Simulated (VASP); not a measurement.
Set up this calculation in VASP 6.6.1, as the native input.

```yaml
Task: electric field gradients
Functional: r2SCAN
Potentials_or_basis: VASP PAW PBE potentials, release 64 (Y_sv, Au)
Cutoff: 520 eV
k_mesh: 11 × 11 × 11
Occupations: fermi-dirac, width 0.05 eV
Spin: no spin polarisation
Dipole_correction: no
Further_INCAR_settings: ALGO = Normal; EDIFF = 1e-08; NBANDS = 24
```

YAu2:

```
CELL_PARAMETERS angstrom
-1.86141 1.86141 4.51562
1.86141 -1.86141 4.51562
1.86141 1.86141 -4.51562
ATOMIC_POSITIONS crystal
Y 0.00000 0.00000 0.00000
Au 0.65524 0.65524 0.00000
Au 0.34476 0.34476 0.00000
```

This cell differs from its parent crystal: shortest bond scaled by 0.94.

One way to write it, as run:

POSCAR

```
YAu2
1.0
   -1.8614081740      1.8614081740      4.5156196080
    1.8614081740     -1.8614081740      4.5156196080
    1.8614081740      1.8614081740     -4.5156196080
Y Au
1 2
Direct
    0.0000000000      0.0000000000      0.0000000000
    0.6552379262      0.6552379262      0.0000000000
    0.3447620738      0.3447620738      0.0000000000
```

INCAR.step1

```
ALGO     = Normal         # electronic algorithm
EDIFF    = 1E-4           # SCF threshold, eV
ENCUT    = 520            # plane-wave cutoff, eV
GGA      = PE             # functional
ISMEAR   = -1             # smearing method
LASPH    = True           # aspherical terms in the spheres
LCHARG   = False          # write CHGCAR
LREAL    = False          # projectors in reciprocal space
LWAVE    = True           # write WAVECAR
NBANDS   = 24             # bands
NELM     = 80             # most SCF steps
PREC     = Accurate       # precision mode
SIGMA    = 0.05           # smearing width, eV
```

INCAR.step2

```
ALGO     = Normal         # electronic algorithm
EDIFF    = 1E-8           # SCF threshold, eV
ENCUT    = 520            # plane-wave cutoff, eV
ISIF     = 2              # what is computed and relaxed
ISMEAR   = -1             # smearing method
ISTART   = 1            
LASPH    = True           # aspherical terms in the spheres
LCHARG   = False          # write CHGCAR
LEFG     = True         
LMIXTAU  = True         
LREAL    = False          # projectors in reciprocal space
LWAVE    = False          # write WAVECAR
METAGGA  = R2SCAN         # meta-GGA
NBANDS   = 24             # bands
NELM     = 80             # most SCF steps
PREC     = Accurate       # precision mode
SIGMA    = 0.05           # smearing width, eV
```

KPOINTS

```
k-points
0
Gamma
  11 11 11
```

Potentials or basis: VASP PAW PBE potentials, release 64 (Y_sv, Au).

The run is started by

```bash
$ cat potpaw_PBE.64/Y_sv/POTCAR potpaw_PBE.64/Au/POTCAR > POTCAR
$ cp INCAR.step1 INCAR
$ mpirun -np 1 vasp_std > vasp.out
$ cp INCAR.step2 INCAR
$ mpirun -np 1 vasp_std > vasp.out
```

It gave:

```yaml
Pressure: 1.5 GPa
Largest_force: 0.919 eV/Å
Band_gap_on_the_k_mesh: zero (an odd number of electrons rules out a gap without spin polarisation)
Largest_electric_field_gradient_by_atom: Y +15.1; Au -195.4 V/Å²
```

Caveat: the cell differs from its parent crystal (shortest bond scaled by 0.94); without QUAD_EFG the Cq values of the log hold for a quadrupole moment of 1 mb, not for the nuclei; the PAW data sets were made with another functional, which shifts forces and pressure a little; spin-orbit coupling is left out, which moves the levels of the heavy elements.

Wall time 10 min on 1 thread of Intel(R) Xeon(R) 6975P-C (Granite Rapids), with other jobs on the host, peak memory 0.42 GiB.
